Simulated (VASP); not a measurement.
# SrMg (Pm-3m) in VASP: further runs

The runs below take SrMg through single point, relaxation of cell and atoms, with PBEsol.

Program: VASP 6.6.1. These are calculated values, not measurements. Logs are shortened: lines on timing, memory, paths and dates and some standing lists are left out, and cuts for length are marked.

## (1) The cell of the first run

Symmetry: Pm-3m, No. 221, cubic system. Conventional cell: a = 4.132 Å, b = 4.132 Å, c = 4.132 Å, α = 90.00°, β = 90.00°, γ = 90.00°. Within 4.7 Å of Sr (site symmetry m-3m) lie 8 Mg at 3.58 Å and 6 Sr at 4.13 Å. Within 4.7 Å of Mg (site symmetry m-3m) lie 8 Sr at 3.58 Å and 6 Mg at 4.13 Å.

## (2) Single point, PBEsol

The input, INCAR:

```
ALGO = Normal
EDIFF = 1E-6
ENCUT = 520
GGA = PS
ISIF = 2
ISMEAR = -1
LASPH = True
LCHARG = False
LREAL = False
LWAVE = False
NBANDS = 13
NELM = 80
PREC = Accurate
SIGMA = 0.1
```

The input, KPOINTS:

```
k-points
0
Gamma
  12 12 12
```

The input, POSCAR:

```
SrMg
1.0
    4.1317823822      0.0000000000      0.0000000000
    0.0000000000      4.1317823822      0.0000000000
    0.0000000000      0.0000000000      4.1317823822
Sr Mg
1 1
Direct
    0.5000000000      0.5000000000      0.5000000000
    0.0000000000      0.0000000000      0.0000000000
```

Potentials or basis: VASP PAW PBE potentials, release 64 (Sr_sv, Mg).

Run with:

```
> cat potpaw_PBE.64/Sr_sv/POTCAR potpaw_PBE.64/Mg/POTCAR > POTCAR
> mpirun -np 1 vasp_std > vasp.out
```

OUTCAR:

```text
EDIFF = 1E-6
   ENCUT = 520
   GGA = PS
   ISIF = 2
   ISMEAR = -1
   LASPH = True
   LREAL = False
   NELM = 80
   PREC = Accurate

 ion  position               nearest neighbor table
   1  0.500  0.500  0.500-   2 3.58   2 3.58   2 3.58   2 3.58   2 3.58   2 3.58   2 3.58   2 3.58

   2  0.000  0.000  0.000-   1 3.58   1 3.58   1 3.58   1 3.58   1 3.58   1 3.58   1 3.58   1 3.58

  LATTYP: Found a simple cubic cell.
 ALAT       =     4.1317823822

  Lattice vectors:

 A1 = (   4.1317823822,   0.0000000000,   0.0000000000)
 A2 = (   0.0000000000,   4.1317823822,   0.0000000000)
 A3 = (   0.0000000000,   0.0000000000,   4.1317823822)

Analysis of symmetry for initial positions (statically):
=====================================================================
 Subroutine PRICEL returns:
 Original cell was already a primitive cell.

 Routine SETGRP: Setting up the symmetry group for a
 simple cubic supercell.

 Subroutine GETGRP returns: Found 48 space group operations
 (whereof 48 operations were pure point group operations)
 out of a pool of 48 trial point group operations.

The static configuration has the point symmetry O_h .

Analysis of symmetry for dynamics (positions and initial velocities):
=====================================================================
 Subroutine PRICEL returns:
 Original cell was already a primitive cell.

 Routine SETGRP: Setting up the symmetry group for a
 simple cubic supercell.

 Subroutine GETGRP returns: Found 48 space group operations
 (whereof 48 operations were pure point group operations)
 out of a pool of 48 trial point group operations.

The dynamic configuration has the point symmetry O_h .

 Subroutine INISYM returns: Found 48 space group operations
 (whereof 48 operations are pure point group operations),
 and found     1 'primitive' translations

----------------------------------------------------------------------------------------

                                     Primitive cell

  volume of cell :      70.5362

  direct lattice vectors                    reciprocal lattice vectors
     4.131782382  0.000000000  0.000000000     0.242026299  0.000000000  0.000000000
     0.000000000  4.131782382  0.000000000     0.000000000  0.242026299  0.000000000
     0.000000000  0.000000000  4.131782382     0.000000000  0.000000000  0.242026299

  length of vectors
     4.131782382  4.131782382  4.131782382     0.242026299  0.242026299  0.242026299

  position of ions in fractional coordinates (direct lattice)
     0.500000000  0.500000000  0.500000000
     0.000000000  0.000000000  0.000000000

  ion indices of the primitive-cell ions
   primitive index   ion index
                 1           1
                 2           2

----------------------------------------------------------------------------------------

 KPOINTS: k-points

Automatic generation of k-mesh.
 Grid dimensions read from file:
 generate k-points for:   12   12   12

 Generating k-lattice:

  Cartesian coordinates                     Fractional coordinates (reciprocal lattice)
     0.020168858  0.000000000  0.000000000     0.083333333  0.000000000  0.000000000
     0.000000000  0.020168858  0.000000000     0.000000000  0.083333333  0.000000000
     0.000000000  0.000000000  0.020168858     0.000000000  0.000000000  0.083333333

  Length of vectors
     0.020168858  0.020168858  0.020168858

  Shift w.r.t. Gamma in fractional coordinates (k-lattice)
     0.000000000  0.000000000  0.000000000

 Subroutine IBZKPT returns following result:
 ===========================================

 Found     84 irreducible k-points:

 Following reciprocal coordinates:
            Coordinates               Weight
  0.000000  0.000000  0.000000      1.000000
  0.083333  0.000000  0.000000      6.000000
  0.166667  0.000000  0.000000      6.000000
  0.250000  0.000000  0.000000      6.000000
  0.333333  0.000000  0.000000      6.000000
  0.416667  0.000000  0.000000      6.000000
[... 16 lines left out ...]
  0.333333  0.333333  0.000000     12.000000
  0.416667  0.333333  0.000000     24.000000
 [... further k-points ...]
   k-points           NKPTS =     84   k-points in BZ     NKDIM =     84   number of bands    NBANDS=     13
   number of dos      NEDOS =    301   number of ions     NIONS =      2
   total plane-waves  NPLWV =  32768
   dimension x,y,z NGX =    32 NGY =   32 NGZ =   32
   dimension x,y,z NGXF=    64 NGYF=   64 NGZF=   64
   ions per type =               1   1
   NGX,Y,Z   is equivalent  to a cutoff of  12.88, 12.88, 12.88 a.u.
   NGXF,Y,Z  is equivalent  to a cutoff of  25.75, 25.75, 25.75 a.u.
 SYSTEM =  unknown system
   PREC   = accura    normal or accurate (medium, high low for compatibility)
   ISTART =      0    job   : 0-new  1-cont  2-samecut
   ICHARG =      2    charge: 1-file 2-atom 10-const
   ISPIN  =      1    spin polarized calculation?
   LNONCOLLINEAR =      F non collinear calculations
   LSORBIT =      F    spin-orbit coupling
   LASPH  =      T    aspherical Exc in radial PAW
   ENCUT  =  520.0 eV  38.22 Ry    6.18 a.u.   7.68  7.68  7.68*2*pi/ulx,y,z
   NELM   =     80;   NELMIN=  2; NELMDL= -5     # of ELM steps
   EDIFF  = 0.1E-05   stopping-criterion for ELM
   LREAL  =      F    real-space projection
   EDIFFG = 0.1E-04   stopping-criterion for IOM
   NSW    =      0    number of steps for IOM
   IBRION =     -1    ionic relax: 0-MD 1-quasi-New 2-CG
   NFREE  =      0    steps in history (QN), initial steepest desc. (CG)
   ISIF   =      2    stress and relaxation
   ISYM   =      2    0-nonsym 1-usesym 2-fastsym
   POTIM  = 0.5000    time-step for ionic-motion
   TEBEG  =    0.0;   TEEND  =   0.0 temperature during run
   PSTRESS=    0.0 pullay stress
   NELECT =      12.0000    total number of electrons
   NUPDOWN=      -1.0000    fix difference up-down
   EMIN   =  10.00;   EMAX   =-10.00  energy-range for DOS
   EFERMI =   0.00;   METHOD = LEGACY
   ISMEAR =    -1;   SIGMA  =   0.10  broadening in eV -4-tet -1-fermi 0-gaus
   EFERMI_NEDOS =   21; number of points for ismear=-14 and -15
   IALGO  =     38    algorithm
   IMIX   =      4    mixing-type and parameters
     AMIX     =   0.40;   BMIX     =  1.00
     AMIX_MAG =   1.60;   BMIX_MAG =  1.00
  volume/ion in A,a.u.               =      35.27       238.00
  Fermi-wavevector in a.u.,A,eV,Ry     =   0.907119  1.714207 11.195767  0.822866
  Thomas-Fermi vector in A             =   2.030889
   LORBIT       =      0    0 simple, 1 ext, 2 COOP (PROOUT), +10 PAW based schemes
   GGA     = PS    functional components
   LHFCALC =     F    Hartree Fock is set to
   AEXX    =    0.0000 exact exchange contribution
   IVDW    =     0    specifies the selected vdW correction
   LEPSILON=     F    determine dielectric tensor
   LRPA    =     F    only Hartree local field effects (RPA)
 non-spin polarized calculation
  energy-cutoff  :      520.00
  volume of cell :       70.54
 maximum number of plane-waves:      1935
 NGX is ok and might be reduce to    32
   NGX = 15   NGY = 15   NGZ = 15

 number of electron      12.0000000 magnetization

 Free energy of the ion-electron system (eV)
  ---------------------------------------------------
  ext. energy  EPLUGINS =         0.00000000
  ---------------------------------------------------
  free energy    TOTEN  =        -3.71290825 eV

  energy without entropy =       -3.65374420  energy(sigma->0) =       -3.68332622

 E-fermi :   1.9300     XC(G=0):  -8.1329

 val. band max:        1.9258959620   @ k =   0.2500   0.1667   0.0000
 cond. band min:       1.9325241794   @ k =   0.5000   0.5000   0.0000
 fundamental gap:      0.0066282174
 Fermi energy:         1.9300148181

 k-point     1 :       0.0000    0.0000    0.0000
  band No.  band energies     occupation
      1     -33.8670      2.00000
      2     -15.8412      2.00000
      3     -15.8412      2.00000
      4     -15.8412      2.00000
      5      -2.9234      2.00000
      6       2.7612      0.00049
      7       2.7612      0.00049
      8       5.7445      0.00000
      9       5.7445      0.00000
     10       5.7445      0.00000
     11       6.5689      0.00000
     12       6.5689      0.00000
     13       6.5689      0.00000

 k-point     2 :       0.0833    0.0000    0.0000
  band No.  band energies     occupation
      1     -33.8665      2.00000
      2     -15.8526      2.00000
      3     -15.8402      2.00000
      4     -15.8402      2.00000
      5      -2.8493      2.00000
      6       2.6746      0.00117
      7       2.8043      0.00032
      8       5.4983      0.00000
      9       5.4983      0.00000
     10       5.6038      0.00000
     11       6.5899      0.00000
     12       6.8339      0.00000
     13       6.8339      0.00000

 k-point     3 :       0.1667    0.0000    0.0000
  band No.  band energies     occupation
      1     -33.8650      2.00000
      2     -15.8835      2.00000
      3     -15.8374      2.00000
      4     -15.8374      2.00000
      5      -2.6304      2.00000
      6       2.3477      0.03022
      7       2.9292      0.00009
      8       5.0900      0.00000
      9       5.0900      0.00000
     10       5.4996      0.00000
     11       6.6486      0.00000
     12       7.3070      0.00000
     13       7.3070      0.00000

 k-point     4 :       0.2500    0.0000    0.0000
  band No.  band energies     occupation
      1     -33.8630      2.00000
      2     -15.9252      2.00000
      3     -15.8337      2.00000
      4     -15.8337      2.00000
      5      -2.2769      2.00000
      6       1.7501      1.71619
      7       3.1219      0.00001
      8       4.7150      0.00000
      9       4.7150      0.00000
     10       5.7540      0.00000
     11       6.7327      0.00000
     12       7.8137      0.00000
     13       7.8137      0.00000

 k-point     5 :       0.3333    0.0000    0.0000
  band No.  band energies     occupation
      1     -33.8610      2.00000
      2     -15.9665      2.00000
      3     -15.8299      2.00000
      4     -15.8299      2.00000
      5      -1.8033      2.00000
      6       1.0039      1.99981
      7       3.3506      0.00000
      8       4.4242      0.00000
      9       4.4242      0.00000
     10       6.3491      0.00000
     11       6.8217      0.00000
     12       7.7116      0.00000
     13       8.3192      0.00000
[... 257 lines left out ...]
 k-point    22 :       0.5000    0.2500    0.0000
  band No.  band energies     occupation
      1     -33.8552      2.00000
      2     -15.9951      2.00000
      3     -15.9054      2.00000
      4     -15.8190      2.00000
      5      -0.5069      2.00000
      6       0.3589      2.00000
      7       2.8461      0.00021
      8       3.6171      0.00000
      9       4.5272      0.00000
     10       5.6953      0.00000
     11       7.3247      0.00000
     12       7.8296      0.00000
     13       8.4896      0.00000

 k-point    23 :       0.3333    0.3333    0.0000
  band No.  band energies     occupation
      1     -33.8552      2.00000
      2     -15.9520      2.00000
      3     -15.9479      2.00000
      4     -15.8190      2.00000
      5      -0.9315      2.00000
      6       1.4251      1.98725
      7       2.0819      0.35916
      8       3.7990      0.00000
      9       4.7987      0.00000
     10       5.3477      0.00000
     11       6.8602      0.00000
     12       7.2094      0.00000
     13       8.9769      0.00000

 k-point    24 :       0.4167    0.3333    0.0000
  band No.  band energies     occupation
      1     -33.8538      2.00000
      2     -15.9786      2.00000
      3     -15.9458      2.00000
      4     -15.8163      2.00000
      5      -0.5699      2.00000
      6       1.0790      1.99960
      7       2.2224      0.10197
      8       3.4824      0.00000
      9       4.7840      0.00000
     10       5.3103      0.00000
     11       7.1768      0.00000
     12       7.5129      0.00000
     13       8.5956      0.00000

 [... further k-points ...]
[... 5 lines left out ...]
  --------------------------------------------------------------------------------------
  -------------------------------------------------------------------------------------
  Total        0.0097770      0.0097770      0.0097770      0.0000000      0.0000000      0.0000000
  in kB        0.2220771      0.2220771      0.2220771      0.0000000      0.0000000      0.0000000
  external PRESSURE =       0.2220771 kB  Pullay stress =       0.0000000 kB

 VOLUME and BASIS-vectors are now :
 -----------------------------------------------------------------------------
  energy-cutoff  :      520.00
  volume of cell :       70.54
      direct lattice vectors                 reciprocal lattice vectors
     4.131782382  0.000000000  0.000000000     0.242026299  0.000000000  0.000000000
     0.000000000  4.131782382  0.000000000     0.000000000  0.242026299  0.000000000
     0.000000000  0.000000000  4.131782382     0.000000000  0.000000000  0.242026299

 POSITION                                       TOTAL-FORCE (eV/Angst)
 -----------------------------------------------------------------------------------
      2.06589      2.06589      2.06589         0.000000      0.000000      0.000000
      0.00000      0.00000      0.00000         0.000000      0.000000      0.000000
 -----------------------------------------------------------------------------------
    total drift:                                0.000000     -0.000000     -0.000000

  FREE ENERGIE OF THE ION-ELECTRON SYSTEM (eV)
  ---------------------------------------------------
  free  energy   TOTEN  =        -3.7129082504 eV

  energy  without entropy=       -3.6537441951  energy(sigma->0) =       -3.68332622
```

Run time: 22 s. Hardware: 1 thread of Intel Xeon Platinum 8488C (Sapphire Rapids), shared host; peak memory 0.23 GiB.

Results:

```yaml
Free_energy: -3.7129 eV
Pressure: 0.0 GPa
Band_gap_on_the_k_mesh: zero (bands 6 and 7 overlap by 1.39 eV)
```

Levels at points of the mesh, in eV from the Fermi level:
```tsv
k point	band 2	band 3	band 4	band 5	band 6	band 7	band 8	band 9	band 10	band 11
(0.00, 0.00, 0.00)	-17.77	-17.77	-17.77	-4.85	0.83	0.83	3.81	3.81	3.81	4.64
(0.50, 0.00, 0.00)	-17.94	-17.76	-17.76	-2.64	-2.28	1.71	2.25	2.25	4.99	5.08
(0.50, 0.50, 0.00)	-17.91	-17.91	-17.74	-2.15	0.00	0.00	0.33	3.11	3.11	5.96
(0.50, 0.50, 0.50)	-17.89	-17.89	-17.89	-0.56	-0.56	-0.56	0.70	3.20	3.20	3.20
```

Caveat: the PAW data sets were made with another functional, which shifts forces and pressure a little.

## (3) Relaxation of cell and atoms, PBEsol

This run uses another cell than the first one, of 29.66 Å³/atom.

The input, INCAR:

```
PREC     = Accurate       # precision mode
ENCUT    = 600            # plane-wave cutoff, eV
EDIFF    = 1E-6           # SCF threshold, eV
ISMEAR   = -1             # smearing method
SIGMA    = 0.1            # smearing width, eV
LREAL    = False          # projectors in reciprocal space
LASPH    = True           # aspherical terms in the spheres
NELM     = 80             # most SCF steps
ALGO     = Normal         # electronic algorithm
ISIF     = 3              # what is computed and relaxed
LWAVE    = False          # write WAVECAR
LCHARG   = False          # write CHGCAR
GGA      = PS             # functional
IBRION   = 2              # ionic algorithm
NSW      = 100            # ionic steps
EDIFFG   = -0.002         # ionic threshold
```

The input, KPOINTS:

```
regular mesh
0
Gamma
  12 12 12
```

The input, POSCAR:

```
SrMg
1.0
    3.9000000000      0.0000000000      0.0000000000
    0.0000000000      3.9000000000      0.0000000000
    0.0000000000      0.0000000000      3.9000000000
Sr Mg
1 1
Direct
    0.5000000000      0.5000000000      0.5000000000
    0.0000000000      0.0000000000      0.0000000000
```

Potentials or basis: VASP PAW PBE potentials, release 64 (Sr_sv, Mg).

Run with:

```
> cat potpaw_PBE.64/Sr_sv/POTCAR potpaw_PBE.64/Mg/POTCAR > POTCAR
> mpirun -np 1 vasp_std > vasp.out
```

Wall time 55 s (1 thread of Intel Xeon Platinum 8488C (Sapphire Rapids), shared host); peak memory 0.24 GiB.

The run converged. Its results:

```yaml
Free_energy: -3.7126 eV
Relaxed_volume: 35.32 Å³/atom
Relaxed_cell: a = 4.134 Å, b = 4.134 Å, c = 4.134 Å, α = 90.00°, β = 90.00°, γ = 90.00°
Space_group_after_relaxing_to_0.1_Å: Pm-3m (No. 221)
Energy_gained_by_relaxing: 77.3 meV/atom
Ionic_steps: 4
Pressure_after_relaxing: 0.0 GPa
Band_gap_on_the_k_mesh: zero (bands 6 and 7 overlap by 1.39 eV)
```

The path:
```tsv
step	energy change (eV)	largest force (eV/Å)	pressure (GPa)	volume (Å³)
1	0.0000	0.0000	5.02	59.32
2	-0.1460	0.0000	0.97	67.66
3	-0.1543	0.0000	-0.17	71.18
4	-0.1546	0.0000	0.00	70.64
```

Final structure:
```
Sr Mg
1.0
     4.13379    0.00000    0.00000
     0.00000    4.13379    0.00000
     0.00000    0.00000    4.13379
Sr Mg
1 1
Direct
  0.50000 0.50000 0.50000
  0.00000 0.00000 0.00000
```

Levels at points of the mesh, in eV from the Fermi level:
```csv
k point,band 3,band 4,band 5,band 6,band 7,band 8,band 9,band 10
"(0.00, 0.00, 0.00)",-17.77,-17.77,-4.85,0.83,0.83,3.81,3.81,3.81
"(0.50, 0.00, 0.00)",-17.76,-17.76,-2.64,-2.28,1.71,2.25,2.25,4.98
"(0.50, 0.50, 0.00)",-17.92,-17.75,-2.15,0.00,0.00,0.33,3.11,3.11
"(0.50, 0.50, 0.50)",-17.89,-17.89,-0.55,-0.55,-0.55,0.70,3.20,3.20
```

Caveat: the volume moved by over 15 % at a fixed basis, so the end points are rough; the PAW data sets were made with another functional, which shifts forces and pressure a little. Zero-point motion and thermal expansion aren't in these numbers.
